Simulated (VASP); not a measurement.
# MnPt3 (Pm-3m) in VASP: single point with r2SCAN

Aim: the single point of MnPt3 with r2SCAN.

All numbers are computed with VASP 6.6.1; they aren't measurements. Logs are shortened: lines on timing, memory, paths and dates and some standing lists are left out, and cuts for length are marked.

## (1) The cell of the first run

The structure is cubic, space group Pm-3m (No. 221). Conventional cell: a = 3.900 Å, b = 3.900 Å, c = 3.900 Å, α = 90.00°, β = 90.00°, γ = 90.00°. Within 3.6 Å of Mn (site symmetry m-3m) lie 12 Pt at 2.76 Å. Pt (site symmetry 4/mmm) has 4 Mn at 2.76 Å and 8 Pt at 2.76 Å within 3.6 Å.

## (2) Single point, r2SCAN, collinear spin, ferromagnetic start

POSCAR

```
MnPt3
1.0
    3.9000000000      0.0000000000      0.0000000000
    0.0000000000      3.9000000000      0.0000000000
    0.0000000000      0.0000000000      3.9000000000
Mn Pt
1 3
Direct
    0.0000000000      0.0000000000      0.0000000000
    0.0000000000      0.5000000000      0.5000000000
    0.5000000000      0.0000000000      0.5000000000
    0.5000000000      0.5000000000      0.0000000000
```

INCAR.step1

```
ALGO = Normal ; EDIFF = 1E-4
ENCUT = 520 ; GGA = PE
ISMEAR = -1 ; ISPIN = 2
LASPH = True ; LCHARG = False
LMAXMIX = 4 ; LREAL = False
LWAVE = True ; MAGMOM = 4 0 0 0
NBANDS = 34 ; NELM = 150
PREC = Accurate ; SIGMA = 0.08
```

INCAR.step2

```
ALGO = Normal ; EDIFF = 1E-6
ENCUT = 520 ; ISIF = 2
ISMEAR = -1 ; ISPIN = 2
ISTART = 1 ; LASPH = True
LCHARG = False ; LMAXMIX = 4
LMIXTAU = True ; LORBIT = 11
LREAL = False ; LWAVE = False
MAGMOM = 4 0 0 0 ; METAGGA = R2SCAN
NBANDS = 34 ; NELM = 150
PREC = Accurate ; SIGMA = 0.08
```

KPOINTS

```
k-points
0
Gamma
  8 8 8
```

Potentials or basis: VASP PAW PBE potentials, release 64 (Mn_pv, Pt).

On the command line:

```
$ cat potpaw_PBE.64/Mn_pv/POTCAR potpaw_PBE.64/Pt/POTCAR > POTCAR
$ cp INCAR.step1 INCAR
$ mpirun -np 1 vasp_std > vasp.out
$ cp INCAR.step2 INCAR
$ mpirun -np 1 vasp_std > vasp.out
```

OUTCAR:

```text
EDIFF = 1E-6
   ENCUT = 520
   ISIF = 2
   ISMEAR = -1
   ISPIN = 2
   ISTART = 1
   LASPH = True
   LORBIT = 11
   LREAL = False
   METAGGA = R2SCAN
   NELM = 150
   PREC = Accurate

 ion  position               nearest neighbor table
   1  0.000  0.000  0.000-   2 2.76   3 2.76   4 2.76   2 2.76   3 2.76   2 2.76   4 2.76   2 2.76
                             3 2.76   4 2.76   3 2.76   4 2.76
   2  0.000  0.500  0.500-   1 2.76   3 2.76   4 2.76   1 2.76   4 2.76   1 2.76   3 2.76   1 2.76
                             3 2.76   4 2.76   4 2.76   3 2.76
   3  0.500  0.000  0.500-   1 2.76   2 2.76   4 2.76   1 2.76   4 2.76   2 2.76   4 2.76   4 2.76
                             1 2.76   2 2.76   1 2.76   2 2.76
   4  0.500  0.500  0.000-   1 2.76   2 2.76   3 2.76   2 2.76   3 2.76   1 2.76   3 2.76   3 2.76
                             1 2.76   2 2.76   2 2.76   1 2.76

  LATTYP: Found a simple cubic cell.
 ALAT       =     3.9000000000

  Lattice vectors:

 A1 = (   3.9000000000,   0.0000000000,   0.0000000000)
 A2 = (   0.0000000000,   3.9000000000,   0.0000000000)
 A3 = (   0.0000000000,   0.0000000000,   3.9000000000)

Analysis of symmetry for initial positions (statically):
=====================================================================
 Subroutine PRICEL returns:
 Original cell was already a primitive cell.

 Routine SETGRP: Setting up the symmetry group for a
 simple cubic supercell.

 Subroutine GETGRP returns: Found 48 space group operations
 (whereof 48 operations were pure point group operations)
 out of a pool of 48 trial point group operations.

The static configuration has the point symmetry O_h .

Analysis of symmetry for dynamics (positions and initial velocities):
=====================================================================
 Subroutine PRICEL returns:
 Original cell was already a primitive cell.

 Routine SETGRP: Setting up the symmetry group for a
 simple cubic supercell.

 Subroutine GETGRP returns: Found 48 space group operations
 (whereof 48 operations were pure point group operations)
 out of a pool of 48 trial point group operations.

The dynamic configuration has the point symmetry O_h .

Analysis of structural, dynamic, and magnetic symmetry:
=====================================================================
 Subroutine PRICEL returns:
 Original cell was already a primitive cell.

 Routine SETGRP: Setting up the symmetry group for a
 simple cubic supercell.

 Subroutine GETGRP returns: Found 48 space group operations
 (whereof 48 operations were pure point group operations)
 out of a pool of 48 trial point group operations.

The overall configuration has the point symmetry O_h .

 Subroutine INISYM returns: Found 48 space group operations
 (whereof 48 operations are pure point group operations),
 and found     1 'primitive' translations

----------------------------------------------------------------------------------------

                                     Primitive cell

  volume of cell :      59.3190

  direct lattice vectors                    reciprocal lattice vectors
     3.900000000  0.000000000  0.000000000     0.256410256  0.000000000  0.000000000
     0.000000000  3.900000000  0.000000000     0.000000000  0.256410256  0.000000000
     0.000000000  0.000000000  3.900000000     0.000000000  0.000000000  0.256410256

  length of vectors
     3.900000000  3.900000000  3.900000000     0.256410256  0.256410256  0.256410256

  position of ions in fractional coordinates (direct lattice)
     0.000000000  0.000000000  0.000000000
     0.000000000  0.500000000  0.500000000
     0.500000000  0.000000000  0.500000000
     0.500000000  0.500000000  0.000000000

  ion indices of the primitive-cell ions
   primitive index   ion index
                 1           1
                 2           2
                 3           3
                 4           4

----------------------------------------------------------------------------------------

 KPOINTS: k-points

Automatic generation of k-mesh.
 Grid dimensions read from file:
 generate k-points for:    8    8    8

 Generating k-lattice:

  Cartesian coordinates                     Fractional coordinates (reciprocal lattice)
     0.032051282  0.000000000  0.000000000     0.125000000  0.000000000  0.000000000
     0.000000000  0.032051282  0.000000000     0.000000000  0.125000000  0.000000000
     0.000000000  0.000000000  0.032051282     0.000000000  0.000000000  0.125000000

  Length of vectors
     0.032051282  0.032051282  0.032051282

  Shift w.r.t. Gamma in fractional coordinates (k-lattice)
     0.000000000  0.000000000  0.000000000

 Subroutine IBZKPT returns following result:
 ===========================================

 Found     35 irreducible k-points:

 Following reciprocal coordinates:
            Coordinates               Weight
  0.000000  0.000000  0.000000      1.000000
  0.125000  0.000000  0.000000      6.000000
  0.250000  0.000000  0.000000      6.000000
  0.375000  0.000000  0.000000      6.000000
  0.500000  0.000000  0.000000      3.000000
  0.125000  0.125000  0.000000     12.000000
[... 16 lines left out ...]
  0.375000  0.375000  0.125000     24.000000
  0.500000  0.375000  0.125000     24.000000
 [... further k-points ...]
   k-points           NKPTS =     35   k-points in BZ     NKDIM =     35   number of bands    NBANDS=     34
   number of dos      NEDOS =    301   number of ions     NIONS =      4
   total plane-waves  NPLWV =  27000
   dimension x,y,z NGX =    30 NGY =   30 NGZ =   30
   dimension x,y,z NGXF=    60 NGYF=   60 NGZF=   60
   ions per type =               1   3
   NGX,Y,Z   is equivalent  to a cutoff of  12.79, 12.79, 12.79 a.u.
   NGXF,Y,Z  is equivalent  to a cutoff of  25.58, 25.58, 25.58 a.u.
 SYSTEM =  unknown system
   PREC   = accura    normal or accurate (medium, high low for compatibility)
   ISTART =      1    job   : 0-new  1-cont  2-samecut
   ICHARG =      0    charge: 1-file 2-atom 10-const
   ISPIN  =      2    spin polarized calculation?
   LNONCOLLINEAR =      F non collinear calculations
   LSORBIT =      F    spin-orbit coupling
   LASPH  =      T    aspherical Exc in radial PAW
   ENCUT  =  520.0 eV  38.22 Ry    6.18 a.u.   7.25  7.25  7.25*2*pi/ulx,y,z
   NELM   =    150;   NELMIN=  2; NELMDL=  0     # of ELM steps
   EDIFF  = 0.1E-05   stopping-criterion for ELM
   LREAL  =      F    real-space projection
   EDIFFG = 0.1E-04   stopping-criterion for IOM
   NSW    =      0    number of steps for IOM
   IBRION =     -1    ionic relax: 0-MD 1-quasi-New 2-CG
   NFREE  =      0    steps in history (QN), initial steepest desc. (CG)
   ISIF   =      2    stress and relaxation
   ISYM   =      2    0-nonsym 1-usesym 2-fastsym
   POTIM  = 0.5000    time-step for ionic-motion
   TEBEG  =    0.0;   TEEND  =   0.0 temperature during run
   PSTRESS=    0.0 pullay stress
   NELECT =      43.0000    total number of electrons
   NUPDOWN=      -1.0000    fix difference up-down
   EMIN   =  10.00;   EMAX   =-10.00  energy-range for DOS
   EFERMI =   0.00;   METHOD = LEGACY
   ISMEAR =    -1;   SIGMA  =   0.08  broadening in eV -4-tet -1-fermi 0-gaus
   EFERMI_NEDOS =   21; number of points for ismear=-14 and -15
   IALGO  =     38    algorithm
   IMIX   =      4    mixing-type and parameters
     AMIX     =   0.40;   BMIX     =  1.00
     AMIX_MAG =   1.60;   BMIX_MAG =  1.00
  volume/ion in A,a.u.               =      14.83       100.08
  Fermi-wavevector in a.u.,A,eV,Ry     =   1.470617  2.779064 29.425533  2.162716
  Thomas-Fermi vector in A             =   2.585853
   LORBIT       =     11    0 simple, 1 ext, 2 COOP (PROOUT), +10 PAW based schemes
   METAGGA = R2SCAN    functional components
   LHFCALC =     F    Hartree Fock is set to
   AEXX    =    0.0000 exact exchange contribution
   IVDW    =     0    specifies the selected vdW correction
   LEPSILON=     F    determine dielectric tensor
   LRPA    =     F    only Hartree local field effects (RPA)
 spin polarized calculation
  energy-cutoff  :      520.00
  volume of cell :       59.32
 maximum number of plane-waves:      1628
 NGX is ok and might be reduce to    30
   NGX = 15   NGY = 15   NGZ = 15

 number of electron      42.9999968 magnetization       4.4683830

 Free energy of the ion-electron system (eV)
  ---------------------------------------------------
  ext. energy  EPLUGINS =         0.00000000
  ---------------------------------------------------
  free energy    TOTEN  =      -171.43093688 eV

  energy without entropy =     -171.37253151  energy(sigma->0) =     -171.40173420

 E-fermi :  10.2488     XC(G=0): -14.3370

 val. band max:       10.2216641297   @ k =   0.3750   0.2500   0.1250
 cond. band min:      10.2611293439   @ k =   0.5000   0.3750   0.3750
 fundamental gap:      0.0394652142
 Fermi energy:        10.2487718158

 spin component 1

 k-point     1 :       0.0000    0.0000    0.0000
  band No.  band energies     occupation
      1     -42.0427      1.00000
      2     -42.0427      1.00000
      3     -42.0427      1.00000
      4       0.2185      1.00000
      5       3.0611      1.00000
      6       3.5809      1.00000
[... 25 lines left out ...]
     32      21.9025      0.00000
     33      21.9025      0.00000

 k-point     2 :       0.1250    0.0000    0.0000
  band No.  band energies     occupation
      1     -42.0432      1.00000
      2     -42.0428      1.00000
      3     -42.0428      1.00000
      4       0.4289      1.00000
      5       3.1957      1.00000
      6       3.6488      1.00000
[... 25 lines left out ...]
     32      21.9416      0.00000
     33      22.2504      0.00000
[... 754 lines left out ...]
     32      22.8965      0.00000
     33      24.6004      0.00000

 k-point    24 :       0.5000    0.3750    0.1250
  band No.  band energies     occupation
      1     -42.0448      1.00000
      2     -42.0446      1.00000
      3     -42.0437      1.00000
      4       3.6659      1.00000
      5       3.9263      1.00000
      6       4.4678      1.00000
[... 25 lines left out ...]
     32      23.2667      0.00000
     33      23.9349      0.00000

 [... further k-points ...]

 spin component 2

 k-point     1 :       0.0000    0.0000    0.0000
  band No.  band energies     occupation
      1     -36.4041      1.00000
      2     -36.4041      1.00000
      3     -36.4041      1.00000
      4       0.2008      1.00000
      5       3.1749      1.00000
      6       4.0521      1.00000
[... 25 lines left out ...]
     32      22.5461      0.00000
     33      22.5461      0.00000

 k-point     2 :       0.1250    0.0000    0.0000
  band No.  band energies     occupation
      1     -36.4048      1.00000
      2     -36.4042      1.00000
      3     -36.4042      1.00000
      4       0.4119      1.00000
      5       3.3095      1.00000
      6       4.0887      1.00000
[... 25 lines left out ...]
     32      22.4603      0.00000
     33      22.6141      0.00000
[... 754 lines left out ...]
     32      23.5645      0.00000
     33      25.1371      0.00000

 k-point    24 :       0.5000    0.3750    0.1250
  band No.  band energies     occupation
      1     -36.4075      1.00000
      2     -36.4070      1.00000
      3     -36.4056      1.00000
      4       3.7141      1.00000
      5       4.0577      1.00000
      6       4.6650      1.00000
[... 25 lines left out ...]
     32      24.1340      0.00000
     33      24.2570      0.00000

 [... further k-points ...]

 [bands above 33 left out]

------------------------ aborting loop because EDIFF is reached ----------------------------------------

  FORCE on cell =-STRESS in cart. coord.  units (eV):
  Direction    XX          YY          ZZ          XY          YZ          ZX
  --------------------------------------------------------------------------------------
  -------------------------------------------------------------------------------------
  Total        0.7805769      0.7805769      0.7805769      0.0000000      0.0000000     -0.0000000
  in kB       21.0830016     21.0830016     21.0830016      0.0000000      0.0000000     -0.0000000
  external PRESSURE =      21.0830016 kB  Pullay stress =       0.0000000 kB

 VOLUME and BASIS-vectors are now :
 -----------------------------------------------------------------------------
  energy-cutoff  :      520.00
  volume of cell :       59.32
      direct lattice vectors                 reciprocal lattice vectors
     3.900000000  0.000000000  0.000000000     0.256410256  0.000000000  0.000000000
     0.000000000  3.900000000  0.000000000     0.000000000  0.256410256  0.000000000
     0.000000000  0.000000000  3.900000000     0.000000000  0.000000000  0.256410256

 POSITION                                       TOTAL-FORCE (eV/Angst)
 -----------------------------------------------------------------------------------
      0.00000      0.00000      0.00000         0.000000      0.000000      0.000000
      0.00000      1.95000      1.95000         0.000000      0.000000      0.000000
      1.95000      0.00000      1.95000         0.000000      0.000000      0.000000
      1.95000      1.95000      0.00000         0.000000      0.000000      0.000000
 -----------------------------------------------------------------------------------
    total drift:                                0.000000      0.000000     -0.000000

  FREE ENERGIE OF THE ION-ELECTRON SYSTEM (eV)
  ---------------------------------------------------
  free  energy   TOTEN  =      -171.4309368791 eV

  energy  without entropy=     -171.3725315121  energy(sigma->0) =     -171.40173420

 total charge

# of ion       s       p       d       tot
------------------------------------------
    1        0.305   6.241   4.927  11.474
    2        0.679   0.620   8.064   9.363
    3        0.679   0.620   8.064   9.363
    4        0.679   0.620   8.064   9.363
--------------------------------------------------
tot          2.342   8.102  29.119  39.563

 magnetization (x)

# of ion       s       p       d       tot
------------------------------------------
    1        0.019   0.034   3.973   4.026
    2       -0.024  -0.048   0.188   0.116
    3       -0.024  -0.048   0.188   0.116
    4       -0.024  -0.048   0.188   0.116
--------------------------------------------------
tot         -0.052  -0.110   4.536   4.375
```

It took 3.7 min on 1 thread of Intel Xeon 6975P-C (Granite Rapids), shared host; peak memory 0.26 GiB.

Results:

```
Free energy                                           : -171.4309 eV
Pressure                                              : 2.1 GPa
Net moment                                            : 4.47 μB per cell
Site moments                                          : Mn +4.03; Pt +0.12 μB
Valence electrons inside the program's atomic spheres : Mn 11.47; Pt 9.36
```

Levels at points of the mesh, in eV from the Fermi level:
Spin up:
```
           k point  band 20  band 21  band 22  band 23  band 24  band 25  band 26  band 27  band 28  band 29
(0.00, 0.00, 0.00)    -0.60     0.04     0.58     0.58     0.58     1.92     1.92     1.92     8.75     8.75
(0.50, 0.00, 0.00)    -2.15    -2.01    -1.64    -0.88    -0.63     0.58     7.88     7.88     7.95     7.99
(0.50, 0.50, 0.00)    -2.11    -2.11    -1.77    -1.63     0.39     1.46     2.05     2.05    11.07    11.35
(0.50, 0.50, 0.50)    -0.70    -0.44    -0.44    -0.44    -0.11     0.09     0.09     0.09     5.52     5.52
```
Spin down:
```
           k point  band 17  band 18  band 19  band 20  band 21  band 22
(0.00, 0.00, 0.00)     0.86     0.86     0.86     2.01     2.01     2.01
(0.50, 0.00, 0.00)    -1.99    -1.89    -0.73     0.86     1.63     1.63
(0.50, 0.50, 0.00)    -2.49    -1.55    -1.55    -0.92     2.03     2.03
(0.50, 0.50, 0.50)    -0.34    -0.34    -0.27     0.36     0.36     0.36
```

Caveat: the PAW data sets were made with another functional, which shifts forces and pressure a little; spin-orbit coupling is left out, which moves the levels of the heavy elements.
